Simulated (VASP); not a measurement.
# YCu2S2 (P-3m1) in VASP: reference runs

Aim: a first look at YCu2S2 with PBE, on the cell as given and on a disturbed one.

All numbers are computed with VASP 6.6.1; they aren't measurements. Logs are shortened: lines on timing, memory, paths and dates and some standing lists are left out, and cuts for length are marked.

### Step 1. Starting point

It takes space group P-3m1 (No. 164, trigonal). Conventional cell: a = 3.927 Å, b = 3.927 Å, c = 6.414 Å, α = 90.00°, β = 90.00°, γ = 120.00°. Around Y (site symmetry -3m) lie 6 S at 2.84 Å and 6 Cu at 3.15 Å. Cu (site symmetry 3m) has 4 S at 2.32 to 2.51 Å as nearest neighbours. Around S (site symmetry 3m) lie 4 Cu at 2.32 to 2.51 Å.

The cell comes from a database or a generator and needn't be the stable form of this composition.

### Step 2. Single point, PBE

INCAR

```
SYSTEM = YCu2S2
  ALGO = Normal
  EDIFF = 1E-7
  ENCUT = 520
  GGA = PE
  ISIF = 2
  ISMEAR = -1
  LASPH = .TRUE.
  LCHARG = .FALSE.
  LREAL = .FALSE.
  LWAVE = .FALSE.
  NBANDS = 30
  NELM = 80
  PREC = Accurate
  SIGMA = 0.05
```

KPOINTS

```
k-points
0
G
  8 8 4
  0 0 0
```

POSCAR

```
YCu2S2
1.0
    3.9274043162      0.0000000000      0.0000000000
   -1.9637021581      3.4012319087      0.0000000000
    0.0000000000      0.0000000000      6.4141120000
Y Cu S
1 2 2
Direct
    0.0000000000      0.0000000000      0.0000000000
    0.3333333333      0.6666666667      0.3416390000
    0.6666666667      0.3333333333      0.6583610000
    0.3333333333      0.6666666667      0.7326060000
    0.6666666667      0.3333333333      0.2673940000
```

Potentials or basis: VASP PAW PBE potentials, release 64 (Y_sv, Cu, S).

On the command line:

```bash
$ cat potpaw_PBE.64/Y_sv/POTCAR potpaw_PBE.64/Cu/POTCAR potpaw_PBE.64/S/POTCAR > POTCAR
$ mpirun -np 1 vasp_std > vasp.out
```

OUTCAR:

```text
SYSTEM = YCu2S2
   EDIFF = 1E-7
   ENCUT = 520
   GGA = PE
   ISIF = 2
   ISMEAR = -1
   LASPH = .TRUE.
   LREAL = .FALSE.
   NELM = 80
   PREC = Accurate

 ion  position               nearest neighbor table
   1  0.000  0.000  0.000-   4 2.84   5 2.84   4 2.84   5 2.84   5 2.84   4 2.84   2 3.15   3 3.15
                             2 3.15   3 3.15   2 3.15   3 3.15
   2  0.333  0.667  0.342-   5 2.32   5 2.32   5 2.32   4 2.51   1 3.15   1 3.15   1 3.15
   3  0.667  0.333  0.658-   4 2.32   4 2.32   4 2.32   5 2.51   1 3.15   1 3.15   1 3.15
   4  0.333  0.667  0.733-   3 2.32   3 2.32   3 2.32   2 2.51   1 2.84   1 2.84   1 2.84
   5  0.667  0.333  0.267-   2 2.32   2 2.32   2 2.32   3 2.51   1 2.84   1 2.84   1 2.84

  LATTYP: Found a hexagonal cell.
 ALAT       =     3.9274043162
 C/A-ratio  =     1.6331682413

  Lattice vectors:

 A1 = (   3.9274043162,   0.0000000000,   0.0000000000)
 A2 = (  -1.9637021581,   3.4012319087,   0.0000000000)
 A3 = (   0.0000000000,   0.0000000000,   6.4141120000)

Analysis of symmetry for initial positions (statically):
=====================================================================
 Subroutine PRICEL returns:
 Original cell was already a primitive cell.

 Routine SETGRP: Setting up the symmetry group for a
 hexagonal supercell.

 Subroutine GETGRP returns: Found 12 space group operations
 (whereof 12 operations were pure point group operations)
 out of a pool of 24 trial point group operations.

The static configuration has the point symmetry D_3d.

Analysis of symmetry for dynamics (positions and initial velocities):
=====================================================================
 Subroutine PRICEL returns:
 Original cell was already a primitive cell.

 Routine SETGRP: Setting up the symmetry group for a
 hexagonal supercell.

 Subroutine GETGRP returns: Found 12 space group operations
 (whereof 12 operations were pure point group operations)
 out of a pool of 24 trial point group operations.

The dynamic configuration has the point symmetry D_3d.

 Subroutine INISYM returns: Found 12 space group operations
 (whereof 12 operations are pure point group operations),
 and found     1 'primitive' translations

----------------------------------------------------------------------------------------

                                     Primitive cell
[... 96 lines left out ...]
   NELM   =     80;   NELMIN=  2; NELMDL= -5     # of ELM steps
   EDIFF  = 0.1E-06   stopping-criterion for ELM
   LREAL  =      F    real-space projection
   EDIFFG = 0.1E-05   stopping-criterion for IOM
   NSW    =      0    number of steps for IOM
   IBRION =     -1    ionic relax: 0-MD 1-quasi-New 2-CG
   NFREE  =      0    steps in history (QN), initial steepest desc. (CG)
   ISIF   =      2    stress and relaxation
   ISYM   =      2    0-nonsym 1-usesym 2-fastsym
   POTIM  = 0.5000    time-step for ionic-motion
   TEBEG  =    0.0;   TEEND  =   0.0 temperature during run
   PSTRESS=    0.0 pullay stress
   NELECT =      45.0000    total number of electrons
   NUPDOWN=      -1.0000    fix difference up-down
   EMIN   =  10.00;   EMAX   =-10.00  energy-range for DOS
   EFERMI =   0.00;   METHOD = LEGACY
   ISMEAR =    -1;   SIGMA  =   0.05  broadening in eV -4-tet -1-fermi 0-gaus
   EFERMI_NEDOS =   21; number of points for ismear=-14 and -15
   IALGO  =     38    algorithm
   IMIX   =      4    mixing-type and parameters
     AMIX     =   0.40;   BMIX     =  1.00
     AMIX_MAG =   1.60;   BMIX_MAG =  1.00
  volume/ion in A,a.u.               =      17.14       115.64
  Fermi-wavevector in a.u.,A,eV,Ry     =   1.320848  2.496041 23.737264  1.744640
  Thomas-Fermi vector in A             =   2.450645
   LORBIT       =      0    0 simple, 1 ext, 2 COOP (PROOUT), +10 PAW based schemes
   GGA     = PE    functional components
   LHFCALC =     F    Hartree Fock is set to
   AEXX    =    0.0000 exact exchange contribution
   IVDW    =     0    specifies the selected vdW correction
   LEPSILON=     F    determine dielectric tensor
   LRPA    =     F    only Hartree local field effects (RPA)
 non-spin polarized calculation
  energy-cutoff  :      520.00
  volume of cell :       85.68
 maximum number of plane-waves:      2340
 NGX is ok and might be reduce to    30
   NGX = 15   NGY = 15   NGZ = 23

 number of electron      44.9999980 magnetization

 Free energy of the ion-electron system (eV)
  ---------------------------------------------------
  ext. energy  EPLUGINS =         0.00000000
  ---------------------------------------------------
  free energy    TOTEN  =       -26.22237555 eV

  energy without entropy =      -26.20352269  energy(sigma->0) =      -26.21294912

 E-fermi :   7.4659     XC(G=0): -10.8581

 val. band max:        7.4529810613   @ k =   0.1250   0.0000   0.5000
 cond. band min:       7.5059785196   @ k =   0.1250   0.0000   0.0000
 fundamental gap:      0.0529974583
 Fermi energy:         7.4658843069

 k-point     1 :       0.0000    0.0000    0.0000
  band No.  band energies     occupation
      1     -36.2142      2.00000
      2     -16.3535      2.00000
      3     -16.1611      2.00000
      4     -16.1611      2.00000
      5      -8.3372      2.00000
      6      -7.3032      2.00000
[... 781 lines left out ...]
     29      11.6854      0.00000
     30      11.9908      0.00000

 [... further k-points ...]

------------------------ aborting loop because EDIFF is reached ----------------------------------------

  FORCE on cell =-STRESS in cart. coord.  units (eV):
  Direction    XX          YY          ZZ          XY          YZ          ZX
  --------------------------------------------------------------------------------------
  -------------------------------------------------------------------------------------
  Total        0.1922208      0.1922208      0.2043892      0.0000000      0.0000000      0.0000000
  in kB        3.5944501      3.5944501      3.8219951      0.0000000      0.0000000      0.0000000
  external PRESSURE =       3.6702985 kB  Pullay stress =       0.0000000 kB

 VOLUME and BASIS-vectors are now :
 -----------------------------------------------------------------------------
  energy-cutoff  :      520.00
  volume of cell :       85.68
      direct lattice vectors                 reciprocal lattice vectors
     3.927404316  0.000000000  0.000000000     0.254621098  0.147005560  0.000000000
    -1.963702158  3.401231909  0.000000000     0.000000000  0.294011119  0.000000000
     0.000000000  0.000000000  6.414112000     0.000000000  0.000000000  0.155906227

 POSITION                                       TOTAL-FORCE (eV/Angst)
 -----------------------------------------------------------------------------------
      0.00000      0.00000      0.00000         0.000000     -0.000000      0.000000
     -0.00000      2.26749      2.19131        -0.000000      0.000000     -0.068250
      1.96370      1.13374      4.22280        -0.000000     -0.000000      0.068250
     -0.00000      2.26749      4.69902         0.000000      0.000000      0.039124
      1.96370      1.13374      1.71510         0.000000     -0.000000     -0.039124
 -----------------------------------------------------------------------------------
    total drift:                                0.000000      0.000000      0.000000

  FREE ENERGIE OF THE ION-ELECTRON SYSTEM (eV)
  ---------------------------------------------------
  free  energy   TOTEN  =       -26.2223755503 eV

  energy  without entropy=      -26.2035226906  energy(sigma->0) =      -26.21294912
```

OSZICAR:

```text
N       E                     dE             d eps       ncg     rms          rms(c)
DAV:   1     0.379073766816E+03    0.37907E+03   -0.20176E+04  2100   0.184E+03
DAV:   2     0.128362293089E+02   -0.36624E+03   -0.35156E+03  2154   0.405E+02
DAV:   3    -0.262773528841E+02   -0.39114E+02   -0.37515E+02  2826   0.141E+02
DAV:   4    -0.288579997722E+02   -0.25806E+01   -0.25355E+01  3634   0.324E+01
DAV:   5    -0.289399475493E+02   -0.81948E-01   -0.81808E-01  3014   0.469E+00    0.310E+01
DAV:   6    -0.290801778061E+02   -0.14023E+00   -0.44924E+01  2950   0.127E+02    0.181E+01
DAV:   7    -0.261370846795E+02    0.29431E+01   -0.18294E+01  2746   0.111E+02    0.126E+01
DAV:   8    -0.264967785660E+02   -0.35969E+00   -0.30327E+00  3386   0.137E+01    0.591E+00
DAV:   9    -0.262148043048E+02    0.28197E+00   -0.13967E+00  3086   0.238E+01    0.174E+00
DAV:  10    -0.262319708437E+02   -0.17167E-01   -0.14894E-01  3338   0.688E+00    0.851E-01
DAV:  11    -0.262222857365E+02    0.96851E-02   -0.74596E-02  3098   0.557E+00    0.226E-01
DAV:  12    -0.262223589404E+02   -0.73204E-04   -0.85571E-03  3354   0.152E+00    0.151E-01
DAV:  13    -0.262224091786E+02   -0.50238E-04   -0.10441E-03  3364   0.436E-01    0.749E-02
DAV:  14    -0.262223813504E+02    0.27828E-04   -0.39006E-04  3218   0.431E-01    0.259E-02
DAV:  15    -0.262223755206E+02    0.58298E-05   -0.53741E-05  3408   0.178E-01    0.247E-02
DAV:  16    -0.262223757216E+02   -0.20093E-06   -0.65246E-06  3400   0.360E-02    0.342E-03
DAV:  17    -0.262223755189E+02    0.20270E-06   -0.13454E-06  3344   0.694E-03    0.207E-03
DAV:  18    -0.262223755503E+02   -0.31446E-07   -0.11990E-07  1782   0.344E-03
   1 F= -.26222376E+02 E0= -.26212949E+02  d E =-.188529E-01
```

Wall time 2.6 min (1 thread of Intel Xeon Platinum 8488C (Sapphire Rapids), shared host); peak memory 0.26 GiB.

Results:

| Quantity | Value |
| --- | --- |
| Free energy | -26.2224 eV |
| Pressure | 0.4 GPa |
| Largest force | 0.068 eV/Å |
| Band gap on the k mesh | none (metal or under the smearing width) |

Forces on the atoms (eV/Å):
```
Y    0.000  0.000  0.000
Cu   0.000  0.000 -0.068
Cu   0.000  0.000  0.068
S    0.000  0.000  0.039
S    0.000  0.000 -0.039
```

Caveat: the run has no spin polarisation. With open d or f shells a metallic result of PBE can be an artefact of self-interaction; +U or a hybrid may open a gap.

### Step 3. Single point, PBE (atoms moved at random, drawn with an rms of 0.05 Å)

INCAR

```
SYSTEM = YCu2S2
PREC = Accurate ; ENCUT = 520
EDIFF = 1E-7 ; ISMEAR = -1
SIGMA = 0.05 ; LREAL = .FALSE.
LASPH = .TRUE. ; NELM = 80
ALGO = Normal ; ISIF = 2
LWAVE = .FALSE. ; LCHARG = .TRUE.
GGA = PE ; LELF = .TRUE.
LVHAR = .TRUE. ; NBANDS = 30
```

KPOINTS

```
regular mesh
0
G
  8 8 4
  0 0 0
```

POSCAR

```
YCu2S2
1.0
    3.9274043162      0.0000000000      0.0000000000
   -1.9637021581      3.4012319087      0.0000000000
    0.0000000000      0.0000000000      6.4141120000
Y Cu S
1 2 2
Direct
   -0.0126260000     -0.0064330000      0.0019530000
    0.3285810000      0.6641520000      0.3371090000
    0.6767740000      0.3365920000      0.6638030000
    0.3331450000      0.6618850000      0.7338420000
    0.6761830000      0.3355740000      0.2696690000
```

Potentials or basis: VASP PAW PBE potentials, release 64 (Y_sv, Cu, S).

On the command line:

```bash
$ cat potpaw_PBE.64/Y_sv/POTCAR potpaw_PBE.64/Cu/POTCAR potpaw_PBE.64/S/POTCAR > POTCAR
$ mpirun -np 1 vasp_std > vasp.out
```

OUTCAR:

```text
SYSTEM = YCu2S2
   PREC = Accurate
   ENCUT = 520
   EDIFF = 1E-7
   ISMEAR = -1
   LREAL = .FALSE.
   LASPH = .TRUE.
   NELM = 80
   ISIF = 2
   GGA = PE

 ion  position               nearest neighbor table
   1  0.987  0.994  0.002-   5 2.81   4 2.81   5 2.82   4 2.85   4 2.88   5 2.90   2 3.11   3 3.11
                             3 3.11   2 3.13   2 3.13   3 3.19
   2  0.329  0.664  0.337-   5 2.26   5 2.32   5 2.34   4 2.54   1 3.11   1 3.13   1 3.13
[... 1001 lines left out ...]
  -------------------------------------------------------------------------------------
  Total        0.5747992      0.1678196      0.2983652      0.3165865      0.0430167      0.1264191
  in kB       10.7485113      3.1381586      5.5793083      5.9200398      0.8043953      2.3639868
  external PRESSURE =       6.4886594 kB  Pullay stress =       0.0000000 kB

 VOLUME and BASIS-vectors are now :
 -----------------------------------------------------------------------------
  energy-cutoff  :      520.00
  volume of cell :       85.68
      direct lattice vectors                 reciprocal lattice vectors
     3.927404316  0.000000000  0.000000000     0.254621098  0.147005560  0.000000000
    -1.963702158  3.401231909  0.000000000     0.000000000  0.294011119  0.000000000
     0.000000000  0.000000000  6.414112000     0.000000000  0.000000000  0.155906227

 POSITION                                       TOTAL-FORCE (eV/Angst)
 -----------------------------------------------------------------------------------
      1.92675      3.37935      0.01253         0.296207      0.095352     -0.037218
     -0.01373      2.25893      2.16225         0.174260      0.077490     -0.005736
      1.99700      1.14483      4.25771        -0.136838     -0.112023      0.029403
      0.00865      2.25122      4.70694         0.029484      0.099708      0.022844
      1.99668      1.14136      1.72969        -0.363113     -0.160527     -0.009294
 -----------------------------------------------------------------------------------
    total drift:                               -0.000321     -0.000312      0.000785

  FREE ENERGIE OF THE ION-ELECTRON SYSTEM (eV)
  ---------------------------------------------------
  free  energy   TOTEN  =       -26.2069745882 eV

  energy  without entropy=      -26.1884795687  energy(sigma->0) =      -26.19772708
```

OSZICAR:

```text
N       E                     dE             d eps       ncg     rms          rms(c)
DAV:   1     0.382351503727E+03    0.38235E+03   -0.20163E+04  7920   0.184E+03
DAV:   2     0.136495495078E+02   -0.36870E+03   -0.35455E+03  8040   0.408E+02
DAV:   3    -0.261181277882E+02   -0.39768E+02   -0.38082E+02 10460   0.141E+02
DAV:   4    -0.288682439638E+02   -0.27501E+01   -0.27115E+01 13760   0.333E+01
DAV:   5    -0.289513349889E+02   -0.83091E-01   -0.82957E-01 11538   0.478E+00    0.314E+01
DAV:   6    -0.290915563964E+02   -0.14022E+00   -0.45391E+01 11156   0.128E+02    0.182E+01
DAV:   7    -0.261236762586E+02    0.29679E+01   -0.18575E+01 10418   0.112E+02    0.127E+01
DAV:   8    -0.264772608126E+02   -0.35358E+00   -0.30354E+00 12736   0.132E+01    0.598E+00
DAV:   9    -0.261992113350E+02    0.27805E+00   -0.13188E+00 11694   0.233E+01    0.178E+00
DAV:  10    -0.262160388731E+02   -0.16828E-01   -0.13685E-01 12642   0.626E+00    0.848E-01
DAV:  11    -0.262068440694E+02    0.91948E-02   -0.69597E-02 11802   0.538E+00    0.227E-01
DAV:  12    -0.262069792440E+02   -0.13517E-03   -0.79345E-03 12680   0.160E+00    0.153E-01
DAV:  13    -0.262069833281E+02   -0.40841E-05   -0.83055E-04 13088   0.891E-01    0.689E-02
DAV:  14    -0.262069793127E+02    0.40154E-05   -0.24815E-04 12688   0.532E-01    0.445E-02
DAV:  15    -0.262069744721E+02    0.48406E-05   -0.60070E-05 12368   0.148E-01    0.138E-02
DAV:  16    -0.262069746232E+02   -0.15107E-06   -0.70417E-06 13688   0.609E-02    0.124E-02
DAV:  17    -0.262069745882E+02    0.34994E-07   -0.97987E-07 12420   0.157E-02
   1 F= -.26206975E+02 E0= -.26197727E+02  d E =-.184950E-01
```

Wall time 8.3 min (1 thread of Intel Xeon Platinum 8488C (Sapphire Rapids), shared host); peak memory 0.45 GiB.

What came out:

```
Free energy            : -26.2070 eV
Pressure               : 0.6 GPa
Largest force          : 0.397 eV/Å
Band gap on the k mesh : none (metal or under the smearing width)
```

Forces in eV/Å, atoms in the order of the input:
```
Y    0.296  0.095 -0.037
Cu   0.174  0.077 -0.006
Cu  -0.137 -0.112  0.029
S    0.029  0.100  0.023
S   -0.363 -0.161 -0.009
```

Caveat: the run has no spin polarisation.
